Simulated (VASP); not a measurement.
# Mg on the Ga site in a supercell of GaN, part 4 of 7

How easily does Mg on the Ga site form in GaN? The host is relaxed first, then a supercell is run with and without the defect. The start is a cell from a database of measured crystal structures.

VASP 6.6.1, plane waves and PAW; the level of theory is named at each step.

So far. Step 2 (The host at zero pressure): The run ended after 3 ionic steps, 0.043 eV below its first step, once forces and stress met EDIFFG = -0.02.

The database entry behind the starting cell differs from later determinations by our own check (about 0.3 % short, ideal inner coordinate), so it need not match the best structure at ambient conditions.

### Step 4. The supercell without the defect

Level of this step: PBEsol; plane waves and PAW (Ga, N) (VASP).

System of this step: GaN. The cell holds 128 atoms: 64 Ga and 64 N. Its edges and angles: a = 12.865 Å, b = 12.865 Å, c = 10.481 Å, α = 90.0°, β = 90.0°, γ = 120.0°. It derives from GaN.

The same cell, mesh and cutoff without the defect give the energy to subtract and, in a gapped host, the band edges to count from, so that most errors cancel.

The input, INCAR:

```
SYSTEM = GaN
PREC = Normal
ENCUT = 400
EDIFF = 1E-05
NELM = 120
ISMEAR = 0
SIGMA = 0.05
LREAL = Auto
ALGO = Fast
GGA = PS
NBANDS = 352
LORBIT = 11
LWAVE = .FALSE.
LCHARG = .FALSE.
NCORE = 4
LASPH = .TRUE.
```

The input, POSCAR:

```
GaN
1.0
   12.8645120352      0.0000000000      0.0000000000
   -6.4322560176     11.1409942296      0.0000000000
    0.0000000000      0.0000000000     10.4812921330
Ga N
64 64
Direct
    0.1666666667      0.0833333333      0.2496363598
    0.1666666667      0.0833333333      0.7496363598
    0.1666666667      0.3333333333      0.2496363598
    0.1666666667      0.3333333333      0.7496363598
    0.1666666667      0.5833333333      0.2496363598
    0.1666666667      0.5833333333      0.7496363598
    0.1666666667      0.8333333333      0.2496363598
    0.1666666667      0.8333333333      0.7496363598
    0.4166666667      0.0833333333      0.2496363598
    0.4166666667      0.0833333333      0.7496363598
    0.4166666667      0.3333333333      0.2496363598
    0.4166666667      0.3333333333      0.7496363598
    0.4166666667      0.5833333333      0.2496363598
    0.4166666667      0.5833333333      0.7496363598
    0.4166666667      0.8333333333      0.2496363598
    0.4166666667      0.8333333333      0.7496363598
    0.6666666667      0.0833333333      0.2496363598
    0.6666666667      0.0833333333      0.7496363598
    0.6666666667      0.3333333333      0.2496363598
    0.6666666667      0.3333333333      0.7496363598
    0.6666666667      0.5833333333      0.2496363598
    0.6666666667      0.5833333333      0.7496363598
    0.6666666667      0.8333333333      0.2496363598
    0.6666666667      0.8333333333      0.7496363598
    0.9166666667      0.0833333333      0.2496363598
    0.9166666667      0.0833333333      0.7496363598
    0.9166666667      0.3333333333      0.2496363598
    0.9166666667      0.3333333333      0.7496363598
    0.9166666667      0.5833333333      0.2496363598
    0.9166666667      0.5833333333      0.7496363598
[... 92 atom lines left out ...]
    0.8333333333      0.4166666667      0.1878636402
    0.8333333333      0.4166666667      0.6878636402
    0.8333333333      0.6666666667      0.1878636402
    0.8333333333      0.6666666667      0.6878636402
    0.8333333333      0.9166666667      0.1878636402
    0.8333333333      0.9166666667      0.6878636402
```

The input, KPOINTS:

```
Automatic mesh
0
Gamma
1 1 1
0 0 0
```

Potentials, in the order of the species: Ga and N (PBE family, release 64).

Started as:

```console
> mpirun -np 16 vasp_gam
```

What it wrote:

```text
[banner, memory and clock lines left out]
running   16 mpi-ranks, on    1 nodes
 distrk:  each k-point on   16 cores,    1 groups
 distr:  one band on    4 cores,    4 groups

 POSCAR found type information on POSCAR GaN
 POSCAR found :  2 types and     128 ions
 [... a notice as in an earlier step ...]

 LDA part: xc-table for (Slater+PW92), standard interpolation
 POSCAR, INCAR and KPOINTS ok, starting setup
 FFT: planning ... GRIDC
 FFT: planning ... GRID_SOFT
 FFT: planning ... GRID
 WAVECAR not read
 entering main loop
       N       E                     dE             d eps       ncg     rms          rms(c)
DAV:   1     0.342130389086E+04    0.34213E+04   -0.22905E+05   704   0.112E+03
DAV:   2    -0.549316137493E+03   -0.39706E+04   -0.37168E+04   888   0.276E+02
DAV:   3    -0.941630532652E+03   -0.39231E+03   -0.38665E+03   880   0.905E+01
DAV:   4    -0.952838929666E+03   -0.11208E+02   -0.11125E+02   920   0.156E+01
DAV:   5    -0.953139055521E+03   -0.30013E+00   -0.29960E+00   912   0.229E+00    0.700E+01
RMM:   6    -0.833848857998E+03    0.11929E+03   -0.42818E+02   740   0.244E+01    0.291E+01
RMM:   7    -0.836471856461E+03   -0.26230E+01   -0.77271E+01   862   0.105E+01    0.167E+01
RMM:   8    -0.834545060841E+03    0.19268E+01   -0.66700E+00   826   0.389E+00    0.283E+00
RMM:   9    -0.834494779909E+03    0.50281E-01   -0.14870E+00   919   0.139E+00    0.120E+00
RMM:  10    -0.834519467751E+03   -0.24688E-01   -0.49595E-01   913   0.815E-01    0.745E-01
RMM:  11    -0.834527298514E+03   -0.78308E-02   -0.13521E-01   873   0.532E-01    0.503E-01
RMM:  12    -0.834517872795E+03    0.94257E-02   -0.34831E-02   889   0.248E-01    0.706E-02
RMM:  13    -0.834519184877E+03   -0.13121E-02   -0.12668E-02   933   0.126E-01    0.120E-01
RMM:  14    -0.834518745371E+03    0.43951E-03   -0.17661E-03   890   0.602E-02    0.318E-02
RMM:  15    -0.834518770651E+03   -0.25280E-04   -0.54962E-04   913   0.288E-02    0.237E-02
RMM:  16    -0.834518794573E+03   -0.23922E-04   -0.12780E-04   860   0.141E-02    0.273E-02
RMM:  17    -0.834518777984E+03    0.16590E-04   -0.53211E-05   773   0.948E-03    0.165E-02
RMM:  18    -0.834518778998E+03   -0.10144E-05   -0.12586E-05   613   0.473E-03
   1 F= -.83451878E+03 E0= -.83451878E+03  d E =-.103111E-15
```

Elapsed: 27 s, on 16 MPI ranks of AMD EPYC 9R45, shared host; peak memory 2.7 GiB.

Parts of OUTCAR (step 4):

```text
  LATTYP: Found a hexagonal cell.
 ALAT       =    12.8645120352
 C/A-ratio  =     0.8147446327

 Found      1 irreducible k-points:

   k-points           NKPTS =      1   k-points in BZ     NKDIM =      1   number of bands    NBANDS=    352

   dimension x,y,z NGX =    64 NGY =   64 NGZ =   54
   dimension x,y,z NGXF=   128 NGYF=  128 NGZF=  108

   ENCUT  =  400.0 eV  29.40 Ry    5.42 a.u.  20.98 20.98 17.09*2*pi/ulx,y,z

   NELECT =     512.0000    total number of electrons

 E-fermi :   2.9486

 k-point     1 :       0.0000    0.0000    0.0000
  band No.  band energies     occupation
    ...
    252       2.1757      2.00000
    253       2.1757      2.00000
    254       2.6206      2.00000
    255       2.6570      2.00000
    256       2.6576      2.00000
    257       4.3877      0.00000
    258       6.7372      0.00000
    259       6.7372      0.00000
    260       6.7390      0.00000
    261       6.7841      0.00000
    ...

  Total      -27.6213992    -27.6213992    -35.5447038      0.0000000      0.0000000      0.0000000
  in kB      -29.4594181    -29.4594181    -37.9099655      0.0000000      0.0000000      0.0000000
  external PRESSURE =     -32.2762672 kB  Pullay stress =       0.0000000 kB

  energy-cutoff  :      400.00
  volume of cell :     1502.21
      direct lattice vectors                 reciprocal lattice vectors
    12.864512035  0.000000000  0.000000000     0.077733224  0.044879298  0.000000000
    -6.432256018 11.140994230  0.000000000     0.000000000  0.089758596  0.000000000
     0.000000000  0.000000000 10.481292133     0.000000000  0.000000000  0.095408084

 POSITION                                       TOTAL-FORCE (eV/Angst)
 -----------------------------------------------------------------------------------
      1.60806      0.92842      2.61651         0.000000     -0.000000     -0.025277
      1.60806      0.92842      7.85716         0.000000      0.000000     -0.025277
      0.00000      3.71366      2.61651         0.000000     -0.000000     -0.025277
      0.00000      3.71366      7.85716        -0.000000     -0.000000     -0.025277
     -1.60806      6.49891      2.61651         0.000000     -0.000000     -0.025277
     -1.60806      6.49891      7.85716         0.000000     -0.000000     -0.025277
     -3.21613      9.28416      2.61651         0.000000     -0.000000     -0.025277
     -3.21613      9.28416      7.85716         0.000000      0.000000     -0.025277
      4.82419      0.92842      2.61651         0.000000     -0.000000     -0.025277
      4.82419      0.92842      7.85716         0.000000     -0.000000     -0.025277
      3.21613      3.71366      2.61651         0.000000     -0.000000     -0.025277
      3.21613      3.71366      7.85716        -0.000000      0.000000     -0.025277
      1.60806      6.49891      2.61651        -0.000000     -0.000000     -0.025277
      1.60806      6.49891      7.85716         0.000000      0.000000     -0.025277
      0.00000      9.28416      2.61651         0.000000     -0.000000     -0.025277
      0.00000      9.28416      7.85716         0.000000     -0.000000     -0.025277
      8.04032      0.92842      2.61651         0.000000     -0.000000     -0.025277
      8.04032      0.92842      7.85716         0.000000     -0.000000     -0.025277
      6.43226      3.71366      2.61651        -0.000000     -0.000000     -0.025277
      6.43226      3.71366      7.85716         0.000000      0.000000     -0.025277
      4.82419      6.49891      2.61651         0.000000     -0.000000     -0.025277
      4.82419      6.49891      7.85716         0.000000     -0.000000     -0.025277
      3.21613      9.28416      2.61651         0.000000     -0.000000     -0.025277
      3.21613      9.28416      7.85716         0.000000     -0.000000     -0.025277
     11.25645      0.92842      2.61651         0.000000     -0.000000     -0.025277
     11.25645      0.92842      7.85716         0.000000      0.000000     -0.025277
      9.64838      3.71366      2.61651         0.000000     -0.000000     -0.025277
      9.64838      3.71366      7.85716        -0.000000      0.000000     -0.025277
      8.04032      6.49891      2.61651        -0.000000     -0.000000     -0.025277
      8.04032      6.49891      7.85716         0.000000     -0.000000     -0.025277
      6.43226      9.28416      2.61651         0.000000     -0.000000     -0.025277
      6.43226      9.28416      7.85716         0.000000     -0.000000     -0.025277
     -0.00000      1.85683      5.23683        -0.000000      0.000000     -0.025277
     -0.00000      1.85683     10.47748         0.000000      0.000000     -0.025277
     -1.60806      4.64208      5.23683         0.000000      0.000000     -0.025277
     -1.60806      4.64208     10.47748        -0.000000      0.000000     -0.025277
     -3.21613      7.42733      5.23683         0.000000      0.000000     -0.025277
     -3.21613      7.42733     10.47748        -0.000000      0.000000     -0.025277
[...]
-----------------------------------------------------------------------------------
    total drift:                                0.000743      0.001316     -2.205992

  FREE ENERGIE OF THE ION-ELECTRON SYSTEM (eV)
  ---------------------------------------------------
  free  energy   TOTEN  =      -834.5187789980 eV

  energy  without entropy=     -834.5187789980  energy(sigma->0) =     -834.51877900

 total charge
# of ion       s       p       d       tot
------------------------------------------
    1        1.013   1.408   0.376   2.797
    2        1.013   1.408   0.376   2.797
    3        1.013   1.408   0.376   2.797
    4        1.013   1.408   0.376   2.797
    5        1.013   1.408   0.376   2.797
    6        1.013   1.408   0.376   2.797
    7        1.013   1.408   0.376   2.797
    8        1.013   1.408   0.376   2.797
    9        1.013   1.408   0.376   2.797
   10        1.013   1.408   0.376   2.797
   11        1.013   1.408   0.376   2.797
   12        1.013   1.408   0.376   2.797
   13        1.013   1.408   0.376   2.797
   14        1.013   1.408   0.376   2.797
   15        1.013   1.408   0.376   2.797
   16        1.013   1.408   0.376   2.797
   17        1.013   1.408   0.376   2.797
   18        1.013   1.408   0.376   2.797
   19        1.013   1.408   0.376   2.797
   20        1.013   1.408   0.376   2.797
   21        1.013   1.408   0.376   2.797
   22        1.013   1.408   0.376   2.797
   23        1.013   1.408   0.376   2.797
   24        1.013   1.408   0.376   2.797
   25        1.013   1.408   0.376   2.797
   26        1.013   1.408   0.376   2.797
   27        1.013   1.408   0.376   2.797
   28        1.013   1.408   0.376   2.797
   29        1.013   1.408   0.376   2.797
   30        1.013   1.408   0.376   2.797
   31        1.013   1.408   0.376   2.797
   32        1.013   1.408   0.376   2.797
   33        1.013   1.408   0.376   2.797
   34        1.013   1.408   0.376   2.797
   35        1.013   1.408   0.376   2.797
   36        1.013   1.408   0.376   2.797
   37        1.013   1.408   0.376   2.797
[...]
--------------------------------------------------
tot        143.567 246.370  24.064 414.001

[... 2 parts as in an earlier step ...]

[... 3 further parts left out ...]
```

Numbers from this step:

* electronic cycles: 18
* electrons: 512
* free energy (TOTEN): -834.5188 eV
* Fermi energy: 2.949 eV
* gap on the k-mesh: 1.730 eV

No direct gap is given, since this cell folds other wave vectors onto the zone centre.

At this cutoff and mesh the cell shows a pressure of -3.2 GPa, where the relaxation had removed it. It comes from the smaller basis, the coarser mesh or a moment that this cell holds.

The perfect cell has a gap of 1.73 eV on this mesh, with its valence-band top at 2.658 eV, and charged states follow.

### Step 5. Reference Mg

This step: PBEsol; plane waves and PAW (Mg) (VASP 6.6.1).

System of this step: Mg. The structure is hexagonal, space group P6_3/mmc (No. 194). The conventional cell has a = 3.210 Å, b = 3.210 Å, c = 5.213 Å, α = 90.00°, β = 90.00°, γ = 120.00°. Nearest to Mg lie 12 Mg at 3.20 to 3.21 Å.

The reference for Mg is its crystal, relaxed at the cutoff of the large cell.

The input, INCAR:

```
SYSTEM = Mg
PREC = Normal
ENCUT = 400
EDIFF = 1E-05
NELM = 120
ISMEAR = 1
SIGMA = 0.1
LREAL = Auto
ALGO = Fast
GGA = PS
NBANDS = 8
LORBIT = 11
LWAVE = .FALSE.
LCHARG = .FALSE.
KPAR = 16
LASPH = .TRUE.
IBRION = 2
NSW = 25
ISIF = 3
EDIFFG = -0.02
POTIM = 0.4
```

The input, POSCAR:

```
Mg
1.0
    3.2100000000      0.0000000000      0.0000000000
   -1.6050000000      2.7799415461      0.0000000000
    0.0000000000      0.0000000000      5.2130400000
Mg
2
Direct
    0.0000000000      0.0000000000      0.0000000000
    0.3333333333      0.6666666667      0.5000000000
```

The input, KPOINTS:

```
Automatic mesh
0
Gamma
10 10 5
0 0 0
```

Potentials, in the order of the species: Mg (PBE family, release 64).

Started as:

```console
> mpirun -np 16 vasp_std
```

What it wrote:

```text
[banner, memory and clock lines left out]
running   16 mpi-ranks, on    1 nodes
 distrk:  each k-point on    1 cores,   16 groups
 distr:  one band on    1 cores,    1 groups

 POSCAR found type information on POSCAR Mg
 POSCAR found :  1 types and       2 ions
 [... a notice as in an earlier step ...]

|                                                                             |
|               ----> ADVICE to this user running VASP <----                  |
|                                                                             |
|     You have a (more or less) 'small supercell' and for smaller cells       |
|     it is recommended to use the reciprocal-space projection scheme!        |
|     The real-space optimization is not efficient for small cells and it     |
|     is also less accurate ...                                               |
|     Therefore, set LREAL=.FALSE. in the INCAR file.                         |
|                                                                             |

 [... a notice as in an earlier step ...]

 LDA part: xc-table for (Slater+PW92), standard interpolation
 POSCAR, INCAR and KPOINTS ok, starting setup
 FFT: planning ... GRIDC
 FFT: planning ... GRID_SOFT
 FFT: planning ... GRID
 WAVECAR not read
 entering main loop
       N       E                     dE             d eps       ncg     rms          rms(c)
DAV:   1    -0.143845146663E+01   -0.14385E+01   -0.12156E+03   696   0.274E+02
DAV:   2    -0.344113783196E+01   -0.20027E+01   -0.19679E+01   928   0.199E+01
DAV:   3    -0.345024901700E+01   -0.91112E-02   -0.91078E-02   912   0.175E+00
DAV:   4    -0.345026596534E+01   -0.16948E-04   -0.16948E-04   960   0.646E-02
DAV:   5    -0.345026603800E+01   -0.72661E-07   -0.72532E-07   928   0.251E-03    0.964E-01
RMM:   6    -0.343972361794E+01    0.10542E-01   -0.55500E-04   672   0.174E-01    0.614E-01
RMM:   7    -0.343005401423E+01    0.96696E-02   -0.24557E-03   672   0.347E-01    0.317E-02
RMM:   8    -0.343006804109E+01   -0.14027E-04   -0.95772E-05   672   0.784E-02    0.645E-03
RMM:   9    -0.343006811961E+01   -0.78519E-07   -0.66831E-06   537   0.192E-02
   1 F= -.34300681E+01 E0= -.34292991E+01  d E =-.343007E+01
 curvature:   0.00 expect dE= 0.000E+00 dE for cont linesearch  0.000E+00
 trial: gam= 0.00000 g(F)=  0.329E-45 g(S)=  0.782E-02 ort = 0.000E+00 (trialstep = 0.100E+01)
 search vector abs. value=  0.782E-02
 bond charge predicted
       N       E                     dE             d eps       ncg     rms          rms(c)
DAV:   1    -0.343622217005E+01   -0.61541E-02   -0.16283E-02   888   0.600E-01    0.516E-02
RMM:   2    -0.343617521152E+01    0.46959E-04   -0.74924E-05   634   0.553E-02    0.321E-02
RMM:   3    -0.343614153275E+01    0.33679E-04   -0.10078E-05   526   0.176E-02    0.184E-03
RMM:   4    -0.343614137162E+01    0.16114E-06   -0.51429E-07   377   0.493E-03
   2 F= -.34361414E+01 E0= -.34354346E+01  d E =-.607325E-02
[...]
3 F= -.34385473E+01 E0= -.34381080E+01  d E =-.847922E-02
[...]
4 F= -.34386042E+01 E0= -.34382378E+01  d E =-.853610E-02
[...]
5 F= -.34412759E+01 E0= -.34413590E+01  d E =-.267169E-02
[...]
6 F= -.34413004E+01 E0= -.34413916E+01  d E =-.269619E-02
[...]
7 F= -.34422332E+01 E0= -.34422957E+01  d E =-.932792E-03
 trial-energy change:   -0.000933  1 .order   -0.000939   -0.001503   -0.000374
 step:   1.6628(harm=  1.6628)  dis= 0.00000  next Energy=    -3.442301 (dE=-0.100E-02)
 bond charge predicted
       N       E                     dE             d eps       ncg     rms          rms(c)
DAV:   1    -0.344227769310E+01   -0.36060E-04   -0.41725E-04   920   0.994E-02    0.671E-03
RMM:   2    -0.344227645050E+01    0.12426E-05   -0.15638E-06   320   0.794E-03
   8 F= -.34422765E+01 E0= -.34423272E+01  d E =-.976035E-03
 curvature:  -0.83 expect dE=-0.326E-06 dE for cont linesearch -0.130E-06
 trial: gam= 0.00000 g(F)=  0.259E-47 g(S)=  0.392E-06 ort =-0.137E-04 (trialstep = 0.133E+01)
 search vector abs. value=  0.392E-06
 reached required accuracy - stopping structural energy minimisation
```

It took 5.6 s on 16 MPI ranks; peak memory 1.7 GiB; 54 s of CPU time.

Parts of OUTCAR (step 5):

```text
   k-points           NKPTS =     42   k-points in BZ     NKDIM =     42   number of bands    NBANDS=      8

   ENCUT  =  400.0 eV  29.40 Ry    5.42 a.u.   5.23  5.23  8.50*2*pi/ulx,y,z

   NELECT =       4.0000    total number of electrons

 E-fermi :   2.7282

 k-point     1 :       0.0000    0.0000    0.0000
  band No.  band energies     occupation
      1      -4.3204      2.00000
      2       0.8158      2.00000
      3       1.1661      2.00000
      4      14.0538      0.00000
      5      14.0538      0.00000
      6      14.2837      0.00000
      7      14.2837      0.00000
      8      14.3516      0.00000

  Total        0.0004090      0.0004090     -0.0044722      0.0000000      0.0000000     -0.0000000
  in kB        0.0145379      0.0145379     -0.1589742      0.0000000      0.0000000     -0.0000000
  external PRESSURE =      -0.0432994 kB  Pullay stress =       0.0000000 kB

 POSITION                                       TOTAL-FORCE (eV/Angst)
 -----------------------------------------------------------------------------------
      0.00000      0.00000      0.00000        -0.000000      0.000000      0.000000
     -0.00000      1.81519      2.63253         0.000000     -0.000000      0.000000
 -----------------------------------------------------------------------------------
    total drift:                                0.000000     -0.000000      0.000000

  FREE ENERGIE OF THE ION-ELECTRON SYSTEM (eV)
  ---------------------------------------------------
  free  energy   TOTEN  =        -3.4422764505 eV

  energy  without entropy=       -3.4424288454  energy(sigma->0) =       -3.44232725

[... 1 part as in an earlier step ...]

[... 15 further parts left out ...]
```

The k-mesh is coarse for a metal. The run keeps the 24 symmetry operations of its start, so it cannot find a distortion of lower symmetry.

Relaxation path:

```csv
step,energy less that of the first step (eV),largest force (eV/Å),pressure (GPa),volume (Å³)
1,0.0000,0.0000,-1.15,46.52
2,-0.0061,0.0000,-0.46,45.62
3,-0.0085,0.0000,0.22,44.78
4,-0.0085,0.0000,0.37,44.62
5,-0.0112,0.0000,0.50,44.48
6,-0.0112,0.0000,0.51,44.46
7,-0.0122,0.0000,0.13,44.92
8,-0.0122,0.0000,0.00,45.07
```

```csv
"conventional cell, symmetrised",before,after,change
a (Å),3.210,3.144,-2.1 %
b (Å),3.210,3.144,-2.1 %
c (Å),5.213,5.265,+1.0 %
volume (Å³/atom),23.26,22.54,-3.1 %
```

The relaxed structure:

```xyz
2
Lattice="3.1440 0.0000 0.0000 -1.5720 2.7228 0.0000 0.0000 0.0000 5.2651" Properties=species:S:1:pos:R:3 pbc="T T T"
Mg    0.0000    0.0000    0.0000
Mg    0.0000    1.8152    2.6325
```

This step gave:

| Quantity | Value |
| --- | --- |
| electronic cycles | 29 |
| electrons | 4 |
| free energy (TOTEN) | -3.442 eV |
| energy at zero smearing | -3.442 eV |
| Fermi energy | 2.728 eV |
| labelled metallic, from the levels on this mesh | yes |

The run ended after 8 ionic steps, 0.012 eV below its first step, once forces and stress met EDIFFG = -0.02.

The edges of the cell as typed change unequally, by -2.1 to +1.0 %. In a metal that hangs on the k mesh, which was not refined here; the energy is less touched by it than the shape.

Energy at zero smearing: -3.44233 eV.

(Continued in part 5 of 7.)

[Lines on the potential files, build, host, timing and source positions are cut from VASP's logs without a mark.]

[Logs are printed without paths, hosts, clocks, repeated set-up lines and the standing remarks that a program may print on its own settings, such as how far it seeks lower states.]

[Hosts, paths, dates, database ids (printed as entryN), source tags and the programs' standing remarks are cut or masked in the printed files.]

[In band tables of VASP the shares of atoms and orbitals are scaled to a sum of 1 inside the atoms' spheres.]

[Runs that stopped without an error message from VASP are left out.]
